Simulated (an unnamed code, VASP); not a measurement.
## SrAs2Pd2 in two plane-wave programs

Wanted: the spread between two codes on one cell, functional and k mesh. The cell comes out of the VASP series on this material, whose earlier steps may have relaxed, scaled or displaced it; both programs get it as it stands.

Calculated with the unnamed code; plane waves, with VASP 6.6.1 beside it; relaxation of cell and atoms at LDA.

### 1. Starting point

The structure is tetragonal, space group I4/mmm (No. 139). The conventional cell has a = 4.320 Å, b = 4.320 Å, c = 10.134 Å, α = 90.00°, β = 90.00°, γ = 90.00°. Pd has 4 As at 2.51 Å and 4 Pd at 3.05 Å and 4 Sr at 3.33 Å nearest. Nearest to Sr lie 10 As at 3.30 to 3.81 Å and 8 Pd at 3.33 Å. Nearest to As lie 4 Pd at 2.51 Å and 1 As at 2.52 Å and 5 Sr at 3.30 to 3.81 Å. Farther neighbours are not listed.

### 2. The unnamed code: relaxation of cell and atoms, LDA

The unnamed code runs on its default PAW (the set named soft_2) files.

The relaxed volume is the usual yardstick between codes: its relative difference is about their pressure difference at one cell divided by the bulk modulus.

Contents of input.yaml:

```yaml
crystal:
  lattice:
    - [-2.1599397404, 2.1599397404, 5.0667593669]
    - [2.1599397404, -2.1599397404, 5.0667593669]
    - [2.1599397404, 2.1599397404, -5.0667593669]
  atoms:
    - { symbol: Pd, position: [0.25, 0.75, 0.5] }
    - { symbol: Pd, position: [0.75, 0.25, 0.5] }
    - { symbol: Sr, position: [0.0, 0.0, 0.0] }
    - { symbol: As, position: [0.3757765369, 0.3757765369, 0.0] }
    - { symbol: As, position: [0.6242234631, 0.6242234631, 0.0] }
hamiltonian:
  xc: lda
  pseudopotentials: { kind: paw }
kpoints:
  mp_grid: { grid: [10, 10, 10] }
scf:
  occupations: { method: methfessel_paxton, width: 0.15 }
relax:
  f_tol: 0.01
  max_steps: 60
  cell: { stress_tol: 0.05 }
output:
  forces: true
  stress: true
  write_density: true
  write_potential: true
  elf: true
  volumetric_format: npy
```

On the command line:

```
$ dft run input.yaml --threads 4 --pin off --max-ram 9216MiB --backend cpu --events-out ev --progress --plain --runs-dir out
```

Numbers of over 12 decimals in the logs are rounded to 6 here.

What it wrote:

```text
Engine: dft, aarch64-unknown-linux-gnu
Pseudopotentials: kind: paw
Pseudopotential: Pd, paw, valence charge 18, recommended cutoff 420 eV (normal), Pd.paw
Pseudopotential: Sr, paw, valence charge 10, recommended cutoff 420 eV (normal), Sr.paw
Pseudopotential: As, paw, valence charge 15, recommended cutoff 420 eV (normal), As.paw
Functional definition: SPW92
  exchange = slater_x
  correlation = pw_c
Crystal: 5 atoms, lattice volume = 94.553 Å³
Basis set: ecut = 420 eV, 1833 PW (Γ)
Bands: 46, of which v1, the nominal top of the filled ones, is band 38 counted from 1 (37 counted from 0)
Symmetry: 16 space group operations
Space group: I4/mmm (ITA 139), of the structure as read, at distance tolerance 4.6e-5 Å
k-points: 102 of 1000
Non-local potential: Pd, projectors of the file, l = 0: 2, l = 1: 2, l = 2: 2, l = 3: 1
Non-local potential: Sr, projectors of the file, l = 0: 3, l = 1: 2, l = 2: 2
Non-local potential: As, projectors of the file, l = 0: 2, l = 1: 2, l = 2: 3, l = 3: 1
PAW form: soft (Blöchl's): semilocal exchange-correlation on the pseudo side does not see the compensation charge
PAW frozen core: Pd, regenerated for the run's functional, and the local potential with it (the file was generated under x = pbe(κ = 0.804, μ = 0.219515), c = pbe(β = 0.066725))
PAW frozen core: Sr, regenerated for the run's functional, and the local potential with it (the file was generated under x = pbe(κ = 0.804, μ = 0.219515), c = pbe(β = 0.066725))
PAW frozen core: As, regenerated for the run's functional, and the local potential with it (the file was generated under x = pbe(κ = 0.804, μ = 0.219515), c = pbe(β = 0.066725))
PAW one-centre angular grid: Pd, 590 points (default); XC on 64 Gauss nodes
PAW one-centre angular grid: Sr, 110 points (default); XC on 64 Gauss nodes
PAW one-centre angular grid: As, 590 points (default); XC on 64 Gauss nodes
Initial density: superposition of atomic densities (neutral atoms: chi_scale 0, normalization atom), corrected by the library's trained network
Initial wavefunctions: pseudopotential atomic-orbital guess
Functional: x = slater, c = lda
SCF iter   1: F=—  HF=-26684.941318 eV  |F-HF|=—  |Δ(HF+E_count)|=         —  Δρ=6.78e-3  dr2=2.88e-2  ethr=1.77e-3  ⟨swp⟩=6.8  Hψ=19178  notcnv=0  defer=12
preconditioner: auto → Kerker (q_TF=auto, 2.631 Å⁻¹)  [metal: Δε(μ)=0.020 eV  Ē_g=10.064 eV  σ=0.150 eV  W_gap=0.11  n_scr=32 (ndim 8)  ℏωp=23.5 eV  f_vac=0.000  D(μ)=1.88/eV (n_scr^D=10)]
SCF iter   2: F=—  HF=-26684.939245 eV  |F-HF|=—  |Δ(HF+E_count)|=   2.07e-3  S|Δr|=    0.00e0  Δρ=3.47e-3  dr2=7.72e-3  ethr=3.79e-5  ⟨swp⟩=2.0  Hψ=6875  notcnv=0  defer=13
SCF iter   3: F=—  HF=-26684.937680 eV  |F-HF|=—  |Δ(HF+E_count)|=   1.57e-3  S|Δr|=    0.00e0  Δρ=7.74e-4  dr2=4.81e-4  ethr=1.02e-5  ⟨swp⟩=2.0  Hψ=5867  notcnv=0  defer=13
SCF iter   4: F=—  HF=-26684.937614 eV  |F-HF|=—  |Δ(HF+E_count)|=   6.57e-5  S|Δr|=    0.00e0  Δρ=2.91e-4  dr2=9.07e-5  ethr=6.32e-7  ⟨swp⟩=3.0  Hψ=8497  notcnv=0  defer=13
SCF iter   5: F=—  HF=-26684.937602 eV  |F-HF|=—  |Δ(HF+E_count)|=   1.21e-5  S|Δr|=    0.00e0  Δρ=6.91e-5  dr2=1.01e-5  ethr=1.19e-7  ⟨swp⟩=2.0  Hψ=7447  notcnv=0  defer=13
SCF iter   6: F=—  HF=-26684.937598 eV  |F-HF|=—  |Δ(HF+E_count)|=   3.42e-6  S|Δr|=    0.00e0  Δρ=3.14e-5  dr2=1.62e-6  ethr=1.33e-8  ⟨swp⟩=2.0  Hψ=7511  notcnv=0  defer=13
SCF iter   7: F=—  HF=-26684.937598 eV  |F-HF|=—  |Δ(HF+E_count)|=   4.61e-7  S|Δr|=    0.00e0  Δρ=1.19e-5  dr2=1.98e-7  ethr=2.13e-9  ⟨swp⟩=2.0  Hψ=7500  notcnv=0  defer=13
SCF iter   8: F=-26684.937598 eV  HF=-26684.937598 eV  |F-HF|=5.65e-9  |Δ(HF+E_count)|=   6.37e-8  S|Δr|=    0.00e0  Δρ=2.60e-6  dr2=9.87e-9  ethr=1.32e-10  ⟨swp⟩=9.0  Hψ=29849  notcnv=0
SCF 1 converged in 8 iterations: F = -26684.937598 eV  dr2 = 9.87e-9
  greatest PAW one-centre occupation: 0.999 electrons in one spin orbital (limit 2), on the As atom at site 4 (counted from 0), in its partial waves of l = 2
relax step   1: F+E_penalty+E_count = -26684.93759792 eV  Δ(F+E_penalty+E_count) = +0.000e0 eV  max|allowed force component| = 1.686e-2 eV/Å  Δτ_max = 0.0000 Å  P = -0.498 GPa  Ω = 94.553 Å³  (8 SCF iters, dr2 threshold 1.00e-7 eV, accepted)
[...]
relax step   2: F+E_penalty+E_count = -26684.93832105 eV  Δ(F+E_penalty+E_count) = -7.231e-4 eV  max|allowed force component| = 1.409e-2 eV/Å  Δτ_max = 0.0007 Å  P = +0.117 GPa  Ω = 94.016 Å³  energy of the carried Pulay correction = +8.507e-5 eV  (6 SCF iters, dr2 threshold 5.00e-7 eV, accepted)
[...]
relax step   3: F+E_penalty+E_count = -26684.93834683 eV  Δ(F+E_penalty+E_count) = -2.578e-5 eV  max|allowed force component| = 3.749e-3 eV/Å  Δτ_max = 0.0002 Å  P = +0.000 GPa  Ω = 94.110 Å³  energy of the carried Pulay correction = +7.004e-5 eV  (5 SCF iters, dr2 threshold 4.38e-8 eV, accepted)
[...]
relax step   4: F+E_penalty+E_count = -26684.93827811 eV  Δ(F+E_penalty+E_count) = +6.872e-5 eV  max|allowed force component| = 3.769e-3 eV/Å  Δτ_max = 0.0000 Å  P = -0.000 GPa  Ω = 94.110 Å³  stress off target by 9.46e-3 GPa  SCF on the basis re-selected at this cell (its energy is not comparable with the rows above)  (6 SCF iters)
basis re-selected at this cell: Δ(F+E_penalty+E_count) = +6.872e-5 eV, ΔP = -0.000 GPa vs the last step (what re-selecting the basis moved, of the pressure what is left beyond the Pulay correction that the steps carried, after the strain that the cell walked since its last selection, with what the two solves' SCF thresholds leave and, on support functions, any second-order correction that the steps lacked; it is no m [...]
SCF converged after 6 iterations
Stability not checked: this state was not tested for a lower state beside it, because cold or Methfessel-Paxton smearing, or corrected tetrahedra, fill the levels in a way that the test cannot read (fill_not_monotonic; see scf.lower_state_search)
Free energy (F): -26684.938278 eV
Harris-Foulkes:  -26684.938278 eV  (|F-HF|=1.46e-11)
Internal energy: -26684.938290 eV  (E = F + TS)
E sigma→0 (E₀):  -26684.938281 eV
Entropy (-TS):   0.000011 eV (0.002 meV/atom)
Fermi energy:    14.406695 eV
Step filling:    the computed levels leave a gap of 0.0024 eV = 0.0 smearing widths at the electron count; against every level under it full and every level over it empty, smearing changes F+E_penalty+E_count by -0.331 meV and its σ→0 estimate by -0.333 meV
--- Per-component energies (eV) ---
  E_band       = -881.402312
  E_kinetic    = 1489.358859
  E_local      = -8932.386278  (includes V_loc(G=0)·N_el)
  E_nonlocal   = -675.850501
  E_hartree    = 4123.226562
  E_xc         = -668.906118
  E_vxc        = -749.061825  (∫ρ·V_xc dr)
  E_paw        = -13354.149249  (= ΣΔE_a)
  E_vpaw       = -259.915696  (= ΣTr[D̂ρ^β])
  E_aug_tail   = 0.000429  (compensation charges beyond the density's cutoff)
  E_ewald      = -8672.038056
  E_core_change = 5.806063  (= ΣΔE_core)
  E_smearing   = 0.000011  (= −TS)
  E_closure    = 0.000000  (closes the sum)
  Σ components = -26684.938278   (vs F -26684.938278, Δ=0.00e0)
--- Forces (eV/Å), atoms counted from 1 ---
  atom   1  Pd    -0.00000000     0.00000000     0.00000000
  atom   2  Pd    -0.00000000     0.00000000     0.00000000
  atom   3  Sr    -0.00000000     0.00000000     0.00000000
  atom   4  As    -0.00000000    -0.00000000     0.00376935
  atom   5  As    -0.00000000    -0.00000000    -0.00376935
  max |Σ_I F_I| component: 1.65e-17 eV/Å
--- Stress (GPa, compression-positive) ---
        0.004143      -0.000000       0.000000
       -0.000000       0.004143       0.000000
        0.000000      -0.000000      -0.009464
  P = ⅓ Tr σ = -0.0004 GPa (-0.004 kbar)
--- Band table (eV; the first three rows and the last of 102) ---
  k-point 0: bands = [... 34 lower, 12.8494, 12.8494, 13.0239, 15.0123, 15.0123, 15.0514, 16.4835, 18.4069, ... 4 higher]
  k-point 1: bands = [... 34 lower, 12.1960, 12.7838, 13.4279, 14.2255, 14.5771, 16.1479, 16.9240, 18.4321, ... 4 higher]
  k-point 2: bands = [... 34 lower, 11.7283, 12.5827, 13.5900, 13.6553, 14.1036, 17.4169, 17.5392, 18.2325, ... 4 higher]
  k-point 101: bands = [... 34 lower, 12.8282, 13.0238, 14.2822, 15.1193, 15.7543, 16.6004, 16.9512, 16.9512, ... 4 higher]
--- Relaxed structure (3 steps of the walk, 3 accepted, 1 SCFs on fresh bases) ---
  F+E_penalty+E_count = -26684.93827811 eV   max|allowed force component| = 3.769e-3 eV/Å   (the final SCF, on the basis selected at the relaxed cell)
  cell:  # Å, volume = 94.1103 Å³
    - [-2.156388, 2.156388, 5.059684]
    - [2.156388, -2.156388, 5.059684]
    - [2.156388, 2.156388, -5.059684]
  atoms:
    - { symbol: Pd, position: [0.25, 0.750000, 0.500000] }
    - { symbol: Pd, position: [0.750000, 0.25, 0.500000] }
    - { symbol: Sr, position: [0, 0, 0] }
    - { symbol: As, position: [0.375865, 0.375865, 0] }
    - { symbol: As, position: [0.624135, 0.624135, 0] }
```

The job ended after 27 s (4 threads of Arm Neoverse V1, shared host; peak memory 0.66 GiB; 1.7 min of CPU time).

### 3. VASP: relaxation of cell and atoms, LDA

The same cell, functional (in two slightly different forms), mesh and smearing now go to VASP, with its own data sets and cutoff.

Lines of VASP's logs that name or quote its potential files are left out.

Contents of INCAR:

```
SYSTEM = SrAs2Pd2
PREC = Accurate
ENCUT = 450
EDIFF = 1E-06
NELM = 100
ISMEAR = 1
SIGMA = 0.15
LREAL = .FALSE.
ALGO = Normal
GGA = CA
NBANDS = 26
LASPH = .TRUE.
LORBIT = 11
LWAVE = .FALSE.
LCHARG = .FALSE.
KPAR = 8
IBRION = 2
NSW = 50
ISIF = 3
EDIFFG = -0.006
```

Contents of POSCAR:

```
SrAs2Pd2
1.0
   -2.1599397404      2.1599397404      5.0667593669
    2.1599397404     -2.1599397404      5.0667593669
    2.1599397404      2.1599397404     -5.0667593669
Pd Sr As
2 1 2
Direct
    0.2500000000      0.7500000000      0.5000000000
    0.7500000000      0.2500000000      0.5000000000
    0.0000000000      0.0000000000      0.0000000000
    0.3757765369      0.3757765369      0.0000000000
    0.6242234631      0.6242234631      0.0000000000
```

Contents of KPOINTS:

```
Automatic mesh
0
Gamma
10 10 10
0 0 0
```

The projector-augmented-wave data sets are Pd, Sr_sv and As (LDA family, release 64).

On the command line:

```
$ mpirun -np 8 vasp_std
```

What it wrote:

```text
[banner, memory and clock lines left out]
running    8 mpi-ranks, on    1 nodes
 distrk:  each k-point on    1 cores,    8 groups
 distr:  one band on    1 cores,    1 groups

 POSCAR found type information on POSCAR PdSrAs
 POSCAR found :  3 types and       5 ions
|                                                                             |
|           W    W    AA    RRRRR   N    N  II  N    N   GGGG   !!!           |
|           W    W   A  A   R    R  NN   N  II  NN   N  G    G  !!!           |
|           W    W  A    A  R    R  N N  N  II  N N  N  G       !!!           |
|           W WW W  AAAAAA  RRRRR   N  N N  II  N  N N  G  GGG   !            |
|           WW  WW  A    A  R   R   N   NN  II  N   NN  G    G                |
|           W    W  A    A  R    R  N    N  II  N    N   GGGG   !!!           |
|                                                                             |
|     For optimal performance we recommend to set                             |
|       NCORE = 2 up to number-of-cores-per-socket                            |
|     NCORE specifies how many cores store one orbital (NPAR=cpu/NCORE).      |
|     This setting can greatly improve the performance of VASP for DFT.       |
|     The default, NCORE=1 might be grossly inefficient on modern             |
|     multi-core architectures or massively parallel machines. Do your        |
|     Unfortunately you need to use the default for GW and RPA                |
|     calculations (for HF NCORE is supported but not extensively tested      |
|     yet).                                                                   |
|                                                                             |

 LDA part: xc-table for (Slater(with rela. corr.)+CA(PZ))
 , standard interpolation
 POSCAR, INCAR and KPOINTS ok, starting setup
 FFT: planning ... GRIDC
 FFT: planning ... GRID_SOFT
 FFT: planning ... GRID
 WAVECAR not read
 entering main loop
       N       E                     dE             d eps       ncg     rms          rms(c)
DAV:   1     0.202878000130E+03    0.20288E+03   -0.17919E+04  5304   0.129E+03
DAV:   2    -0.198636469791E+02   -0.22274E+03   -0.21645E+03  5856   0.278E+02
DAV:   3    -0.301089951151E+02   -0.10245E+02   -0.10077E+02  7368   0.545E+01
DAV:   4    -0.303883846010E+02   -0.27939E+00   -0.27886E+00  7696   0.777E+00
DAV:   5    -0.303921684157E+02   -0.37838E-02   -0.37824E-02  7356   0.868E-01    0.244E+01
DAV:   6    -0.299608064634E+02    0.43136E+00   -0.36405E+00  6146   0.144E+01    0.122E+01
DAV:   7    -0.298631740295E+02    0.97632E-01   -0.13978E+00  6278   0.975E+00    0.645E+00
DAV:   8    -0.297807501583E+02    0.82424E-01   -0.23702E-01  5916   0.404E+00    0.715E-01
DAV:   9    -0.297800171467E+02    0.73301E-03   -0.25636E-02  6406   0.929E-01    0.283E-01
DAV:  10    -0.297799149692E+02    0.10218E-03   -0.29612E-03  7188   0.400E-01    0.117E-01
DAV:  11    -0.297799329724E+02   -0.18003E-04   -0.22433E-04  7006   0.114E-01    0.409E-02
DAV:  12    -0.297799224024E+02    0.10570E-04   -0.53466E-05  6582   0.578E-02    0.467E-03
DAV:  13    -0.297799224371E+02   -0.34688E-07   -0.45134E-06  6322   0.112E-02
   1 F= -.29779922E+02 E0= -.29779945E+02  d E =-.297799E+02
 curvature:   0.00 expect dE= 0.000E+00 dE for cont linesearch  0.000E+00
 trial: gam= 0.00000 g(F)=  0.203E-05 g(S)=  0.161E-04 ort = 0.000E+00 (trialstep = 0.100E+01)
 search vector abs. value=  0.181E-04
 reached required accuracy - stopping structural energy minimisation
```

[end of part 1 of 2]

[Lines on the potential files, build, host, timing and source positions are cut from VASP's logs without a mark.]

[Logs are printed without paths, hosts, clocks, repeated set-up lines and the standing remarks that a program may print on its own settings, such as how far it seeks lower states.]

[Hosts, paths, dates, database ids (printed as entryN), source tags and the programs' standing remarks are cut or masked in the printed files.]
